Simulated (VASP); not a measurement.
# HfMo2 (Fd-3m) in VASP: further runs

The runs below take HfMo2 through single point, with r2SCAN.

Everything below comes from runs of VASP 6.6.1. Logs are shortened: lines on timing, memory, paths and dates and some standing lists are left out, and cuts for length are marked.

### Step 1. The cell of the first run

It takes space group Fd-3m (No. 227, cubic). The conventional cell has a = 7.789 Å, b = 7.789 Å, c = 7.789 Å, α = 90.00°, β = 90.00°, γ = 90.00°. Within 4.2 Å of Hf (site symmetry -43m) lie 12 Mo at 3.23 Å and 4 Hf at 3.37 Å. Mo (site symmetry -3m) has 6 Mo at 2.75 Å and 6 Hf at 3.23 Å within 3.6 Å.

### Step 2. Single point, r2SCAN (19.69 Å³/atom)

POSCAR

```
HfMo2
1.0
    0.0000000000      3.8945048307      3.8945048307
    3.8945048307      0.0000000000      3.8945048307
    3.8945048307      3.8945048307      0.0000000000
Hf Mo
2 4
Direct
    0.5000000000      0.5000000000      0.5000000000
    0.7500000000      0.7500000000      0.7500000000
    0.1250000000      0.1250000000      0.1250000000
    0.6250000000      0.1250000000      0.1250000000
    0.1250000000      0.1250000000      0.6250000000
    0.1250000000      0.6250000000      0.1250000000
```

INCAR.step1

```
PREC = Accurate ; ENCUT = 520
ISMEAR = 0 ; SIGMA = 0.1
LREAL = False ; LASPH = True
NELM = 80 ; NBANDS = 47
GGA = PE ; ALGO = Normal
EDIFF = 1E-4 ; LWAVE = True
LCHARG = False
```

INCAR.step2

```
PREC = Accurate ; ENCUT = 520
EDIFF = 1E-6 ; ISMEAR = 0
SIGMA = 0.1 ; LREAL = False
LASPH = True ; NELM = 80
ALGO = Normal ; ISIF = 2
LWAVE = False ; LCHARG = False
METAGGA = R2SCAN ; LMIXTAU = True
NBANDS = 47 ; ISTART = 1
```

KPOINTS

```
regular mesh
0
Gamma
  8 8 8
```

Potentials or basis: VASP PAW PBE potentials, release 64 (Hf_pv, Mo_sv).

Command:

```
$ cat potpaw_PBE.64/Hf_pv/POTCAR potpaw_PBE.64/Mo_sv/POTCAR > POTCAR
$ cp INCAR.step1 INCAR
$ mpirun -np 1 vasp_std > vasp.out
$ cp INCAR.step2 INCAR
$ mpirun -np 1 vasp_std > vasp.out
```

OUTCAR:

```text
PREC = Accurate
   ENCUT = 520
   EDIFF = 1E-6
   ISMEAR = 0
   LREAL = False
   LASPH = True
   NELM = 80
   ISIF = 2
   METAGGA = R2SCAN
   ISTART = 1

 ion  position               nearest neighbor table
   1  0.500  0.500  0.500-   3 3.23   3 3.23   3 3.23   4 3.23   5 3.23   6 3.23   6 3.23   4 3.23
                             6 3.23   5 3.23   5 3.23   4 3.23   2 3.37   2 3.37   2 3.37   2 3.37
   2  0.750  0.750  0.750-   4 3.23   5 3.23   6 3.23   3 3.23   3 3.23   3 3.23   4 3.23   6 3.23
                             5 3.23   4 3.23   5 3.23   6 3.23   1 3.37   1 3.37   1 3.37   1 3.37
   3  0.125  0.125  0.125-   4 2.75   5 2.75   6 2.75   5 2.75   6 2.75   4 2.75   1 3.23   2 3.23
                             1 3.23   2 3.23   1 3.23   2 3.23
   4  0.625  0.125  0.125-   3 2.75   5 2.75   6 2.75   3 2.75   5 2.75   6 2.75   1 3.23   2 3.23
                             2 3.23   1 3.23   2 3.23   1 3.23
   5  0.125  0.125  0.625-   3 2.75   3 2.75   4 2.75   6 2.75   6 2.75   4 2.75   1 3.23   2 3.23
                             1 3.23   2 3.23   1 3.23   2 3.23
   6  0.125  0.625  0.125-   3 2.75   5 2.75   3 2.75   4 2.75   5 2.75   4 2.75   1 3.23   2 3.23
                             1 3.23   2 3.23   2 3.23   1 3.23

  LATTYP: Found a face centered cubic cell.
 ALAT       =     7.7890096614

  Lattice vectors:

 A1 = (   0.0000000000,   3.8945048307,   3.8945048307)
 A2 = (   3.8945048307,   0.0000000000,   3.8945048307)
 A3 = (   3.8945048307,   3.8945048307,   0.0000000000)

Analysis of symmetry for initial positions (statically):
=====================================================================
 Subroutine PRICEL returns:
 Original cell was already a primitive cell.

 Routine SETGRP: Setting up the symmetry group for a
 face centered cubic supercell.

 Subroutine GETGRP returns: Found 48 space group operations
 (whereof 24 operations were pure point group operations)
 out of a pool of 48 trial point group operations.

The static configuration has the point symmetry T_d .
 The point group associated with its full space group is O_h .

Analysis of symmetry for dynamics (positions and initial velocities):
=====================================================================
 Subroutine PRICEL returns:
 Original cell was already a primitive cell.

 Routine SETGRP: Setting up the symmetry group for a
 face centered cubic supercell.

 Subroutine GETGRP returns: Found 48 space group operations
 (whereof 24 operations were pure point group operations)
 out of a pool of 48 trial point group operations.

The dynamic configuration has the point symmetry T_d .
 The point group associated with its full space group is O_h .

 Subroutine INISYM returns: Found 48 space group operations
 (whereof 24 operations are pure point group operations),
 and found     1 'primitive' translations
[... 106 lines left out ...]
   NSW    =      0    number of steps for IOM
   IBRION =     -1    ionic relax: 0-MD 1-quasi-New 2-CG
   NFREE  =      0    steps in history (QN), initial steepest desc. (CG)
   ISIF   =      2    stress and relaxation
   ISYM   =      2    0-nonsym 1-usesym 2-fastsym
   POTIM  = 0.5000    time-step for ionic-motion
   TEBEG  =    0.0;   TEEND  =   0.0 temperature during run
   PSTRESS=    0.0 pullay stress
   NELECT =      76.0000    total number of electrons
   NUPDOWN=      -1.0000    fix difference up-down
   EMIN   =  10.00;   EMAX   =-10.00  energy-range for DOS
   EFERMI =   0.00;   METHOD = LEGACY
   ISMEAR =     0;   SIGMA  =   0.10  broadening in eV -4-tet -1-fermi 0-gaus
   EFERMI_NEDOS =   21; number of points for ismear=-14 and -15
   IALGO  =     38    algorithm
   IMIX   =      4    mixing-type and parameters
     AMIX     =   0.40;   BMIX     =  1.00
     AMIX_MAG =   1.60;   BMIX_MAG =  1.00
  volume/ion in A,a.u.               =      19.69       132.87
  Fermi-wavevector in a.u.,A,eV,Ry     =   1.413244  2.670644 27.174349  1.997258
  Thomas-Fermi vector in A             =   2.534909
   LORBIT       =      0    0 simple, 1 ext, 2 COOP (PROOUT), +10 PAW based schemes
   METAGGA = R2SCAN    functional components
   LHFCALC =     F    Hartree Fock is set to
   AEXX    =    0.0000 exact exchange contribution
   IVDW    =     0    specifies the selected vdW correction
   LEPSILON=     F    determine dielectric tensor
   LRPA    =     F    only Hartree local field effects (RPA)
 non-spin polarized calculation
 Gauss-broadening in eV      SIGMA  =   0.10
  energy-cutoff  :      520.00
  volume of cell :      118.14
 maximum number of plane-waves:      3218
 NGX is ok and might be reduce to    42
   NGX = 21   NGY = 21   NGZ = 21

 number of electron      75.9999994 magnetization

 Free energy of the ion-electron system (eV)
  ---------------------------------------------------
  ext. energy  EPLUGINS =         0.00000000
  ---------------------------------------------------
  free energy    TOTEN  =      -195.09461630 eV

  energy without entropy =     -195.07827814  energy(sigma->0) =     -195.08644722

 E-fermi :   7.7478     XC(G=0): -13.0527

 val. band max:        7.7320678285   @ k =  -0.2500   0.3750   0.1250
 cond. band min:       7.7546354852   @ k =   0.5000   0.3750   0.1250
 fundamental gap:      0.0225676567
 Fermi energy:         7.7478232493

 k-point     1 :       0.0000    0.0000    0.0000
  band No.  band energies     occupation
      1     -54.9269      2.00000
      2     -54.7031      2.00000
      3     -54.7031      2.00000
      4     -54.7031      2.00000
      5     -29.1417      2.00000
      6     -28.4922      2.00000
[... 1189 lines left out ...]
     46      10.3243      0.00000
     47      10.4090      0.00000

 [... further k-points ...]
[... 5 lines left out ...]
  --------------------------------------------------------------------------------------
  -------------------------------------------------------------------------------------
  Total      -12.0319712    -12.0319712    -12.0319712      0.0000000      0.0000000     -0.0000000
  in kB     -163.1776331   -163.1776331   -163.1776331      0.0000000      0.0000000     -0.0000000
  external PRESSURE =    -163.1776331 kB  Pullay stress =       0.0000000 kB

 VOLUME and BASIS-vectors are now :
 -----------------------------------------------------------------------------
  energy-cutoff  :      520.00
  volume of cell :      118.14
      direct lattice vectors                 reciprocal lattice vectors
     0.000000000  3.894504831  3.894504831    -0.128386026  0.128386026  0.128386026
     3.894504831  0.000000000  3.894504831     0.128386026 -0.128386026  0.128386026
     3.894504831  3.894504831  0.000000000     0.128386026  0.128386026 -0.128386026

 POSITION                                       TOTAL-FORCE (eV/Angst)
 -----------------------------------------------------------------------------------
      3.89450      3.89450      3.89450        -0.000000     -0.000000      0.000000
      5.84176      5.84176      5.84176         0.000000      0.000000     -0.000000
      0.97363      0.97363      0.97363         0.000000      0.000000     -0.000000
      0.97363      2.92088      2.92088         0.000000      0.000000     -0.000000
      2.92088      2.92088      0.97363         0.000000      0.000000     -0.000000
      2.92088      0.97363      2.92088         0.000000      0.000000     -0.000000
 -----------------------------------------------------------------------------------
    total drift:                                0.000000      0.000000      0.000000

  FREE ENERGIE OF THE ION-ELECTRON SYSTEM (eV)
  ---------------------------------------------------
  free  energy   TOTEN  =      -195.0946163021 eV

  energy  without entropy=     -195.0782781414  energy(sigma->0) =     -195.08644722
```

OUTCAR.step1:

```text
PREC = Accurate
   ENCUT = 520
   ISMEAR = 0
   LREAL = False
   LASPH = True
[... 1444 lines left out ...]
      0.97363      0.97363      0.97363        -0.000000     -0.000000     -0.000000
      0.97363      2.92088      2.92088        -0.000000     -0.000000     -0.000000
      2.92088      2.92088      0.97363        -0.000000     -0.000000     -0.000000
      2.92088      0.97363      2.92088        -0.000000     -0.000000     -0.000000
 -----------------------------------------------------------------------------------
    total drift:                                0.000000      0.000000      0.000000

  FREE ENERGIE OF THE ION-ELECTRON SYSTEM (eV)
  ---------------------------------------------------
  free  energy   TOTEN  =       -64.1624805817 eV

  energy  without entropy=      -64.1467054120  energy(sigma->0) =      -64.15459300
```

Wall time 21 min (1 thread of AMD EPYC, shared host); peak memory 0.33 GiB.

What came out:

| Property | Result |
| --- | --- |
| Free energy | -195.0946 eV |
| Pressure | -16.3 GPa |
| Band gap on the k mesh | zero (bands 38 and 39 overlap by 1.52 eV) |

Caveat: the cell stands under tension; the PAW data sets were made with another functional, which shifts forces and pressure a little; spin-orbit coupling is left out, which moves the levels of the heavy elements.

### Step 3. Single point, r2SCAN

This run uses another cell than the first one, of 17.90 Å³/atom.

POSCAR, as its differences from that of step 2:

```diff
@@ -2,5 +2,5 @@
 1.0
-    0.0000000000      3.8945048307      3.8945048307
-    3.8945048307      0.0000000000      3.8945048307
-    3.8945048307      3.8945048307      0.0000000000
+    0.0000000000      3.7727209625      3.7727209625
+    3.7727209625      0.0000000000      3.7727209625
+    3.7727209625      3.7727209625      0.0000000000
 Hf Mo
```

INCAR.step1

```
SYSTEM = HfMo2
  PREC = Accurate
  ENCUT = 520
  ISMEAR = 0
  SIGMA = 0.1
  LREAL = .False.
  LASPH = .True.
  NELM = 60
  NBANDS = 47
  GGA = PE
  ALGO = Normal
  EDIFF = 1E-4
  LWAVE = .True.
  LCHARG = .False.
```

INCAR.step2

```
SYSTEM = HfMo2
  PREC = Accurate
  ENCUT = 520
  EDIFF = 1E-7
  ISMEAR = 0
  SIGMA = 0.1
  LREAL = .False.
  LASPH = .True.
  NELM = 60
  ALGO = Normal
  ISIF = 2
  LWAVE = .False.
  LCHARG = .False.
  METAGGA = R2SCAN
  LMIXTAU = .True.
  NBANDS = 47
  ISTART = 1
```

KPOINTS

```
regular mesh
0
Gamma
  8 8 8
  0 0 0
```

Potentials or basis: VASP PAW PBE potentials, release 64 (Hf_pv, Mo_sv).

Command:

```
$ cat potpaw_PBE.64/Hf_pv/POTCAR potpaw_PBE.64/Mo_sv/POTCAR > POTCAR
$ cp INCAR.step1 INCAR
$ mpirun -np 1 vasp_std > vasp.out
$ cp INCAR.step2 INCAR
$ mpirun -np 1 vasp_std > vasp.out
```

It took 11 min on 1 thread of AMD EPYC 9R45 (Zen 5), shared host; peak memory 0.29 GiB.

Results (log left out):

```
Free energy            : -195.6817 eV
Pressure               : 0.1 GPa
Band gap on the k mesh : zero (bands 38 and 39 overlap by 1.65 eV)
```

Levels at points of the mesh, in eV from the Fermi level:
```tsv
k point	band 35	band 36	band 37	band 38	band 39	band 40	band 41	band 42
(0.00, 0.00, 0.00)	0.36	0.36	0.36	1.08	1.08	1.08	1.63	1.63
(0.50, 0.00, 0.00)	-1.34	-1.13	-1.13	-0.81	1.66	1.66	1.71	1.71
(0.50, 0.50, 0.00)	-1.28	-1.28	-1.26	-1.26	-0.56	-0.56	1.64	1.64
```

Caveat: the PAW data sets were made with another functional, which shifts forces and pressure a little; spin-orbit coupling is left out, which moves the levels of the heavy elements.

### Step 4. Single point, r2SCAN (18.44 Å³/atom)

This run uses another cell than the first one, of 18.44 Å³/atom.

POSCAR, as its differences from that of step 3:

```diff
@@ -2,5 +2,5 @@
 1.0
-    0.0000000000      3.7727209625      3.7727209625
-    3.7727209625      0.0000000000      3.7727209625
-    3.7727209625      3.7727209625      0.0000000000
+    0.0000000000      3.8100770648      3.8100770648
+    3.8100770648      0.0000000000      3.8100770648
+    3.8100770648      3.8100770648      0.0000000000
 Hf Mo
```

INCAR.step1

```
ALGO = Normal
EDIFF = 1E-4
ENCUT = 520
GGA = PE
ISMEAR = 0
LASPH = True
LCHARG = False
LREAL = False
LWAVE = True
NBANDS = 47
NELM = 100
PREC = Accurate
SIGMA = 0.1
```

INCAR.step2

```
ALGO = Normal
EDIFF = 1E-6
ENCUT = 520
ISIF = 2
ISMEAR = 0
ISTART = 1
LASPH = True
LCHARG = False
LMIXTAU = True
LREAL = False
LWAVE = False
METAGGA = R2SCAN
NBANDS = 47
NELM = 100
PREC = Accurate
SIGMA = 0.1
```

KPOINTS

```
k-points
0
Gamma
  8 8 8
```

Command:

```
$ cat potpaw_PBE.64/Hf_pv/POTCAR potpaw_PBE.64/Mo_sv/POTCAR > POTCAR
$ cp INCAR.step1 INCAR
$ mpirun -np 1 vasp_std > vasp.out
$ cp INCAR.step2 INCAR
$ mpirun -np 1 vasp_std > vasp.out
```

Wall time 8.4 min (1 thread of AMD EPYC 9R45 (Zen 5), shared host); peak memory 0.29 GiB.

Results (log left out):

* Free energy: -195.6246 eV
* Pressure: -5.7 GPa
* Band gap on the k mesh: zero (bands 38 and 39 overlap by 1.61 eV)

Levels at points of the mesh, in eV from the Fermi level:
```tsv
k point	band 36	band 37	band 38	band 39	band 40	band 41
(0.00, 0.00, 0.00)	0.33	0.33	1.08	1.08	1.08	1.60
(0.50, 0.00, 0.00)	-1.10	-1.10	-0.81	1.63	1.63	1.69
(0.50, 0.50, 0.00)	-1.24	-1.22	-1.22	-0.53	-0.53	1.62
```

Caveat: the cell stands under tension; the PAW data sets were made with another functional, which shifts forces and pressure a little; spin-orbit coupling is left out, which moves the levels of the heavy elements.

### Step 5. Single point, r2SCAN (18.97 Å³/atom)

This run uses another cell than the first one, of 18.97 Å³/atom.

POSCAR, as its differences from that of step 4:

```diff
@@ -2,5 +2,5 @@
 1.0
-    0.0000000000      3.8100770648      3.8100770648
-    3.8100770648      0.0000000000      3.8100770648
-    3.8100770648      3.8100770648      0.0000000000
+    0.0000000000      3.8467146687      3.8467146687
+    3.8467146687      0.0000000000      3.8467146687
+    3.8467146687      3.8467146687      0.0000000000
 Hf Mo
```

INCAR.step1

```
PREC     = Accurate       # precision mode
ENCUT    = 520            # plane-wave cutoff, eV
ISMEAR   = 0              # smearing method
SIGMA    = 0.1            # smearing width, eV
LREAL    = False          # projectors in reciprocal space
LASPH    = True           # aspherical terms in the spheres
NELM     = 80             # most SCF steps
NBANDS   = 47             # bands
GGA      = PE             # functional
ALGO     = Normal         # electronic algorithm
EDIFF    = 1E-4           # SCF threshold, eV
LWAVE    = True           # write WAVECAR
LCHARG   = False          # write CHGCAR
```

INCAR.step2

```
PREC     = Accurate       # precision mode
ENCUT    = 520            # plane-wave cutoff, eV
EDIFF    = 1E-7           # SCF threshold, eV
ISMEAR   = 0              # smearing method
SIGMA    = 0.1            # smearing width, eV
LREAL    = False          # projectors in reciprocal space
LASPH    = True           # aspherical terms in the spheres
NELM     = 80             # most SCF steps
ALGO     = Normal         # electronic algorithm
ISIF     = 2              # what is computed and relaxed
LWAVE    = False          # write WAVECAR
LCHARG   = False          # write CHGCAR
METAGGA  = R2SCAN         # meta-GGA
LMIXTAU  = True         
NBANDS   = 47             # bands
ISTART   = 1
```

KPOINTS

```
regular mesh
0
Gamma
  8 8 8
```

Command:

```
$ cat potpaw_PBE.64/Hf_pv/POTCAR potpaw_PBE.64/Mo_sv/POTCAR > POTCAR
$ cp INCAR.step1 INCAR
$ mpirun -np 1 vasp_std > vasp.out
$ cp INCAR.step2 INCAR
$ mpirun -np 1 vasp_std > vasp.out
```

Wall time 8.1 min (1 thread of AMD EPYC 9R45 (Zen 5), shared host); peak memory 0.3 GiB.

Results (log left out):

| Quantity | Value |
| --- | --- |
| Free energy | -195.4587 eV |
| Pressure | -10.7 GPa |
| Band gap on the k mesh | zero (bands 38 and 39 overlap by 1.57 eV) |

Levels at points of the mesh, in eV from the Fermi level:
| k point | band 35 | band 36 | band 37 | band 38 | band 39 | band 40 | band 41 | band 42 |
| --- | --- | --- | --- | --- | --- | --- | --- | --- |
| (0.00, 0.00, 0.00) | 0.31 | 0.31 | 0.31 | 1.07 | 1.07 | 1.07 | 1.57 | 1.57 |
| (0.50, 0.00, 0.00) | -1.24 | -1.06 | -1.06 | -0.81 | 1.60 | 1.60 | 1.67 | 1.67 |
| (0.50, 0.50, 0.00) | -1.22 | -1.22 | -1.16 | -1.16 | -0.50 | -0.50 | 1.59 | 1.59 |

Caveat: the cell stands under tension; the PAW data sets were made with another functional, which shifts forces and pressure a little; spin-orbit coupling is left out, which moves the levels of the heavy elements.

### Step 6. Summary

| cell | gap on the mesh (eV) | pressure (GPa) |
| --- | --- | --- |
| a = 5.508 Å, angles 60.0°, 6 atoms | none | -16.3 |
| a = 5.335 Å, angles 60.0°, 6 atoms | none | 0.1 |
| a = 5.388 Å, angles 60.0°, 6 atoms | none | -5.7 |
| a = 5.440 Å, angles 60.0°, 6 atoms | none | -10.7 |

Alike in all rows: task single point; level r2SCAN; potentials or basis VASP PAW PBE potentials, release 64 (Hf_pv, Mo_sv); no spin polarisation; k mesh 8 × 8 × 8; cutoff (eV) 520; smearing gaussian 0.1 eV.

Caveats: the PAW data sets were made with another functional, which shifts forces and pressure a little; spin-orbit coupling is left out, which moves the levels of the heavy elements; the cell stands under tension (at least some runs).

Total energies depend on the potentials used, so only differences within one code and one set of settings carry meaning.

The gap in the log of VASP goes by the Fermi energy; the results here count the filled bands.